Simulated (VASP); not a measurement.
# Ge2W (P4/mmm) in VASP: notebook

The runs below take Ge2W through single point, relaxation of cell and atoms, with PBE.

Program: VASP 6.6.1. These are calculated values, not measurements. Logs are shortened: lines on timing, memory, paths and dates and some standing lists are left out, and cuts for length are marked.

**1. The cell of the first run**

It takes space group P4/mmm (No. 123, tetragonal). The conventional cell has a = 3.101 Å, b = 3.101 Å, c = 5.554 Å, α = 90.00°, β = 90.00°, γ = 90.00°. Ge (site symmetry 4mm) has 1 Ge at 2.49 Å and 4 W at 2.67 Å as nearest neighbours. W (site symmetry 4/mmm) has 8 Ge at 2.67 Å as nearest neighbours.

The cell was built by a generator and needn't be a form met in nature.

**2. Single point, PBE (species swapped into the FeSi2 type (P4/mmm, No. 123))**

INCAR

```
PREC     = Accurate       # precision mode
ENCUT    = 520            # plane-wave cutoff, eV
EDIFF    = 1E-7           # SCF threshold, eV
ISMEAR   = 0              # smearing method
SIGMA    = 0.1            # smearing width, eV
LREAL    = F              # projectors in reciprocal space
LASPH    = T              # aspherical terms in the spheres
NELM     = 100            # most SCF steps
ALGO     = Normal         # electronic algorithm
ISIF     = 2              # what is computed and relaxed
LWAVE    = F              # write WAVECAR
LCHARG   = T              # write CHGCAR
GGA      = PE             # functional
LELF     = T              # ELF
LVHAR    = T            
NBANDS   = 28             # bands
```

KPOINTS

```
regular mesh
0
Gamma
  14 14 8
```

POSCAR

```
Ge2W
1.0
    3.1009111451      0.0000000000      0.0000000000
    0.0000000000      3.1009111451      0.0000000000
    0.0000000000      0.0000000000      5.5538395378
Ge W
2 1
Direct
    0.5000000000      0.5000000000      0.7242685149
    0.5000000000      0.5000000000      0.2757314851
    0.0000000000      0.0000000000      0.0000000000
```

Potentials or basis: VASP PAW PBE potentials, release 64 (Ge_d, W_sv).

Launch:

```
$ cat potpaw_PBE.64/Ge_d/POTCAR potpaw_PBE.64/W_sv/POTCAR > POTCAR
$ mpirun -np 1 vasp_std > vasp.out
```

OUTCAR:

```text
PREC = Accurate
   ENCUT = 520
   EDIFF = 1E-7
   ISMEAR = 0
   LREAL = F
   LASPH = T
   NELM = 100
   ISIF = 2
   GGA = PE

 ion  position               nearest neighbor table
   1  0.500  0.500  0.724-   2 2.49   3 2.67   3 2.67   3 2.67   3 2.67
   2  0.500  0.500  0.276-   1 2.49   3 2.67   3 2.67   3 2.67   3 2.67
   3  0.000  0.000  0.000-   1 2.67   2 2.67   1 2.67   2 2.67   1 2.67   2 2.67   1 2.67   2 2.67

  LATTYP: Found a simple tetragonal cell.
 ALAT       =     3.1009111451
 C/A-ratio  =     1.7910347243

  Lattice vectors:

 A1 = (   3.1009111451,   0.0000000000,   0.0000000000)
 A2 = (   0.0000000000,   3.1009111451,   0.0000000000)
 A3 = (   0.0000000000,   0.0000000000,   5.5538395378)

Analysis of symmetry for initial positions (statically):
=====================================================================
 Subroutine PRICEL returns:
 Original cell was already a primitive cell.

 Routine SETGRP: Setting up the symmetry group for a
 simple tetragonal supercell.

 Subroutine GETGRP returns: Found 16 space group operations
 (whereof 16 operations were pure point group operations)
 out of a pool of 16 trial point group operations.

The static configuration has the point symmetry D_4h.

Analysis of symmetry for dynamics (positions and initial velocities):
=====================================================================
 Subroutine PRICEL returns:
 Original cell was already a primitive cell.

 Routine SETGRP: Setting up the symmetry group for a
 simple tetragonal supercell.

 Subroutine GETGRP returns: Found 16 space group operations
 (whereof 16 operations were pure point group operations)
 out of a pool of 16 trial point group operations.

The dynamic configuration has the point symmetry D_4h.

 Subroutine INISYM returns: Found 16 space group operations
 (whereof 16 operations are pure point group operations),
 and found     1 'primitive' translations

----------------------------------------------------------------------------------------

                                     Primitive cell

  volume of cell :      53.4038

  direct lattice vectors                    reciprocal lattice vectors
     3.100911145  0.000000000  0.000000000     0.322485861  0.000000000  0.000000000
     0.000000000  3.100911145  0.000000000     0.000000000  0.322485861  0.000000000
     0.000000000  0.000000000  5.553839538     0.000000000  0.000000000  0.180055616

  length of vectors
     3.100911145  3.100911145  5.553839538     0.322485861  0.322485861  0.180055616

  position of ions in fractional coordinates (direct lattice)
     0.500000000  0.500000000  0.724268515
     0.500000000  0.500000000  0.275731485
     0.000000000  0.000000000  0.000000000

  ion indices of the primitive-cell ions
   primitive index   ion index
                 1           1
                 2           2
                 3           3

----------------------------------------------------------------------------------------

 KPOINTS: regular mesh

Automatic generation of k-mesh.
 Grid dimensions read from file:
 generate k-points for:   14   14    8

 Generating k-lattice:

  Cartesian coordinates                     Fractional coordinates (reciprocal lattice)
     0.023034704  0.000000000  0.000000000     0.071428571  0.000000000  0.000000000
     0.000000000  0.023034704  0.000000000     0.000000000  0.071428571  0.000000000
     0.000000000  0.000000000  0.022506952     0.000000000  0.000000000  0.125000000

  Length of vectors
     0.023034704  0.023034704  0.022506952

  Shift w.r.t. Gamma in fractional coordinates (k-lattice)
     0.000000000  0.000000000  0.000000000

 Subroutine IBZKPT returns following result:
 ===========================================

 Found    180 irreducible k-points:

 Following reciprocal coordinates:
            Coordinates               Weight
  0.000000  0.000000  0.000000      1.000000
  0.071429  0.000000  0.000000      4.000000
  0.142857  0.000000  0.000000      4.000000
  0.214286  0.000000  0.000000      4.000000
  0.285714  0.000000  0.000000      4.000000
  0.357143  0.000000  0.000000      4.000000
[... 16 lines left out ...]
  0.285714  0.214286  0.000000      8.000000
  0.357143  0.214286  0.000000      8.000000
 [... further k-points ...]
   k-points           NKPTS =    180   k-points in BZ     NKDIM =    180   number of bands    NBANDS=     28
   number of dos      NEDOS =    301   number of ions     NIONS =      3
   total plane-waves  NPLWV =  24192
   dimension x,y,z NGX =    24 NGY =   24 NGZ =   42
   dimension x,y,z NGXF=    48 NGYF=   48 NGZF=   84
   ions per type =               2   1
   NGX,Y,Z   is equivalent  to a cutoff of  12.87, 12.87, 12.57 a.u.
   NGXF,Y,Z  is equivalent  to a cutoff of  25.73, 25.73, 25.14 a.u.
 SYSTEM =  unknown system
   PREC   = accura    normal or accurate (medium, high low for compatibility)
   ISTART =      0    job   : 0-new  1-cont  2-samecut
   ICHARG =      2    charge: 1-file 2-atom 10-const
   ISPIN  =      1    spin polarized calculation?
   LNONCOLLINEAR =      F non collinear calculations
   LSORBIT =      F    spin-orbit coupling
   LASPH  =      T    aspherical Exc in radial PAW
   ENCUT  =  520.0 eV  38.22 Ry    6.18 a.u.   5.77  5.77 10.33*2*pi/ulx,y,z
   NELM   =    100;   NELMIN=  2; NELMDL= -5     # of ELM steps
   EDIFF  = 0.1E-06   stopping-criterion for ELM
   LREAL  =      F    real-space projection
   EDIFFG = 0.1E-05   stopping-criterion for IOM
   NSW    =      0    number of steps for IOM
   IBRION =     -1    ionic relax: 0-MD 1-quasi-New 2-CG
   NFREE  =      0    steps in history (QN), initial steepest desc. (CG)
   ISIF   =      2    stress and relaxation
   ISYM   =      2    0-nonsym 1-usesym 2-fastsym
   POTIM  = 0.5000    time-step for ionic-motion
   TEBEG  =    0.0;   TEEND  =   0.0 temperature during run
   PSTRESS=    0.0 pullay stress
   NELECT =      42.0000    total number of electrons
   NUPDOWN=      -1.0000    fix difference up-down
   EMIN   =  10.00;   EMAX   =-10.00  energy-range for DOS
   EFERMI =   0.00;   METHOD = LEGACY
   ISMEAR =     0;   SIGMA  =   0.10  broadening in eV -4-tet -1-fermi 0-gaus
   EFERMI_NEDOS =   21; number of points for ismear=-14 and -15
   IALGO  =     38    algorithm
   IMIX   =      4    mixing-type and parameters
     AMIX     =   0.40;   BMIX     =  1.00
     AMIX_MAG =   1.60;   BMIX_MAG =  1.00
  volume/ion in A,a.u.               =      17.80       120.13
  Fermi-wavevector in a.u.,A,eV,Ry     =   1.511126  2.855614 31.068917  2.283501
  Thomas-Fermi vector in A             =   2.621224
   LORBIT       =      0    0 simple, 1 ext, 2 COOP (PROOUT), +10 PAW based schemes
   GGA     = PE    functional components
   LHFCALC =     F    Hartree Fock is set to
   AEXX    =    0.0000 exact exchange contribution
   IVDW    =     0    specifies the selected vdW correction
   LEPSILON=     F    determine dielectric tensor
   LRPA    =     F    only Hartree local field effects (RPA)
 non-spin polarized calculation
 Gauss-broadening in eV      SIGMA  =   0.10
  energy-cutoff  :      520.00
  volume of cell :       53.40
 maximum number of plane-waves:      1464
 NGX is ok and might be reduce to    24
   NGX = 11   NGY = 11   NGZ = 21

 number of electron      42.0000027 magnetization

 Free energy of the ion-electron system (eV)
  ---------------------------------------------------
  ext. energy  EPLUGINS =         0.00000000
  ---------------------------------------------------
  free energy    TOTEN  =       -21.15675771 eV

  energy without entropy =      -21.14546250  energy(sigma->0) =      -21.15111010

 E-fermi :   7.8075     XC(G=0): -11.8631

 val. band max:        7.8070118097   @ k =   0.1429   0.1429   0.1250
 cond. band min:       7.8098471412   @ k =   0.0714   0.0714   0.3750
 fundamental gap:      0.0028353315
 Fermi energy:         7.8075258857

 k-point     1 :       0.0000    0.0000    0.0000
  band No.  band energies     occupation
      1     -65.9042      2.00000
      2     -30.1875      2.00000
      3     -30.0183      2.00000
      4     -30.0183      2.00000
      5     -16.7119      2.00000
      6     -16.6429      2.00000
[... 20 lines left out ...]
     27      16.7544      0.00000
     28      16.8679      0.00000

 k-point     2 :       0.0714    0.0000    0.0000
  band No.  band energies     occupation
      1     -65.9035      2.00000
      2     -30.1858      2.00000
      3     -30.0331      2.00000
      4     -30.0170      2.00000
      5     -16.7110      2.00000
      6     -16.6401      2.00000
[... 20 lines left out ...]
     27      16.4541      0.00000
     28      16.7720      0.00000

 k-point     3 :       0.1429    0.0000    0.0000
  band No.  band energies     occupation
      1     -65.9019      2.00000
      2     -30.1811      2.00000
      3     -30.0743      2.00000
      4     -30.0133      2.00000
      5     -16.7087      2.00000
      6     -16.6323      2.00000
[... 20 lines left out ...]
     27      15.7284      0.00000
     28      16.4974      0.00000

 k-point     4 :       0.2143    0.0000    0.0000
  band No.  band energies     occupation
      1     -65.8995      2.00000
      2     -30.1743      2.00000
      3     -30.1334      2.00000
      4     -30.0079      2.00000
      5     -16.7057      2.00000
      6     -16.6204      2.00000
[... 20 lines left out ...]
     27      15.4986      0.00000
     28      16.0774      0.00000

 k-point     5 :       0.2857    0.0000    0.0000
  band No.  band energies     occupation
      1     -65.8968      2.00000
      2     -30.1982      2.00000
      3     -30.1668      2.00000
      4     -30.0020      2.00000
      5     -16.7030      2.00000
      6     -16.6289      2.00000
[... 20 lines left out ...]
     27      15.5779      0.00000
     28      16.1007      0.00000

 k-point     6 :       0.3571    0.0000    0.0000
  band No.  band energies     occupation
      1     -65.8945      2.00000
      2     -30.2561      2.00000
      3     -30.1599      2.00000
      4     -29.9966      2.00000
      5     -16.7008      2.00000
      6     -16.6366      2.00000
[... 463 lines left out ...]
      5     -16.6943      2.00000
      6     -16.6406      2.00000
[... 20 lines left out ...]
     27      13.6289      0.00000
     28      16.6264      0.00000

 k-point    22 :       0.2143    0.2143    0.0000
  band No.  band energies     occupation
      1     -65.8948      2.00000
      2     -30.1617      2.00000
      3     -30.1244      2.00000
      4     -30.1180      2.00000
      5     -16.6981      2.00000
      6     -16.6246      2.00000
[... 20 lines left out ...]
     27      15.2471      0.00000
     28      16.0723      0.00000

 k-point    23 :       0.2857    0.2143    0.0000
  band No.  band energies     occupation
      1     -65.8922      2.00000
      2     -30.1853      2.00000
      3     -30.1545      2.00000
      4     -30.1141      2.00000
      5     -16.6947      2.00000
      6     -16.6284      2.00000
[... 20 lines left out ...]
     27      14.5745      0.00000
     28      16.6474      0.00000

 k-point    24 :       0.3571    0.2143    0.0000
  band No.  band energies     occupation
      1     -65.8898      2.00000
      2     -30.2422      2.00000
      3     -30.1480      2.00000
      4     -30.1079      2.00000
      5     -16.6921      2.00000
      6     -16.6327      2.00000
[... 20 lines left out ...]
     27      14.0866      0.00000
     28      16.2022      0.00000

 [... further k-points ...]
[... 5 lines left out ...]
  --------------------------------------------------------------------------------------
  -------------------------------------------------------------------------------------
  Total        0.0647239      0.0647239      0.0443656      0.0000000      0.0000000     -0.0000000
  in kB        1.9417935      1.9417935      1.3310209      0.0000000      0.0000000     -0.0000000
  external PRESSURE =       1.7382026 kB  Pullay stress =       0.0000000 kB

 VOLUME and BASIS-vectors are now :
 -----------------------------------------------------------------------------
  energy-cutoff  :      520.00
  volume of cell :       53.40
      direct lattice vectors                 reciprocal lattice vectors
     3.100911145  0.000000000  0.000000000     0.322485861  0.000000000  0.000000000
     0.000000000  3.100911145  0.000000000     0.000000000  0.322485861  0.000000000
     0.000000000  0.000000000  5.553839538     0.000000000  0.000000000  0.180055616

 POSITION                                       TOTAL-FORCE (eV/Angst)
 -----------------------------------------------------------------------------------
      1.55046      1.55046      4.02247        -0.000000     -0.000000     -0.017077
      1.55046      1.55046      1.53137         0.000000      0.000000      0.017077
      0.00000      0.00000      0.00000         0.000000      0.000000      0.000000
 -----------------------------------------------------------------------------------
    total drift:                                0.000000     -0.000000      0.000000

  FREE ENERGIE OF THE ION-ELECTRON SYSTEM (eV)
  ---------------------------------------------------
  free  energy   TOTEN  =       -21.1567577075 eV

  energy  without entropy=      -21.1454624973  energy(sigma->0) =      -21.15111010
```

It took 2.8 min on 1 thread of Intel Xeon Platinum 8375C at 2.90GHz (Ice Lake), shared host; peak memory 0.35 GiB.

Results:

* Free energy: -21.1568 eV
* Pressure: 0.2 GPa
* Largest force: 0.017 eV/Å
* Band gap on the k mesh: none (metal or under the smearing width)

Forces on the atoms (eV/Å):
```
Ge   0.000  0.000 -0.017
Ge   0.000  0.000  0.017
W    0.000  0.000  0.000
```

Levels at points of the mesh, in eV from the Fermi level:
| k point | band 19 | band 20 | band 21 | band 22 | band 23 | band 24 |
| --- | --- | --- | --- | --- | --- | --- |
| (0.00, 0.00, 0.00) | -0.24 | -0.24 | 0.10 | 1.99 | 2.81 | 2.81 |
| (0.50, 0.00, 0.00) | -2.14 | -2.03 | -1.07 | 1.03 | 2.71 | 3.13 |
| (0.50, 0.50, 0.00) | -3.75 | -3.21 | -3.21 | -0.85 | 3.90 | 4.99 |
| (0.00, 0.00, 0.50) | -1.10 | -0.49 | -0.49 | 1.99 | 4.12 | 4.12 |
| (0.50, 0.00, 0.50) | -2.35 | -1.28 | -0.97 | 1.00 | 2.38 | 3.89 |
| (0.50, 0.50, 0.50) | -1.94 | -1.94 | -0.29 | 1.89 | 2.06 | 2.85 |

[end of part 1 of 2]
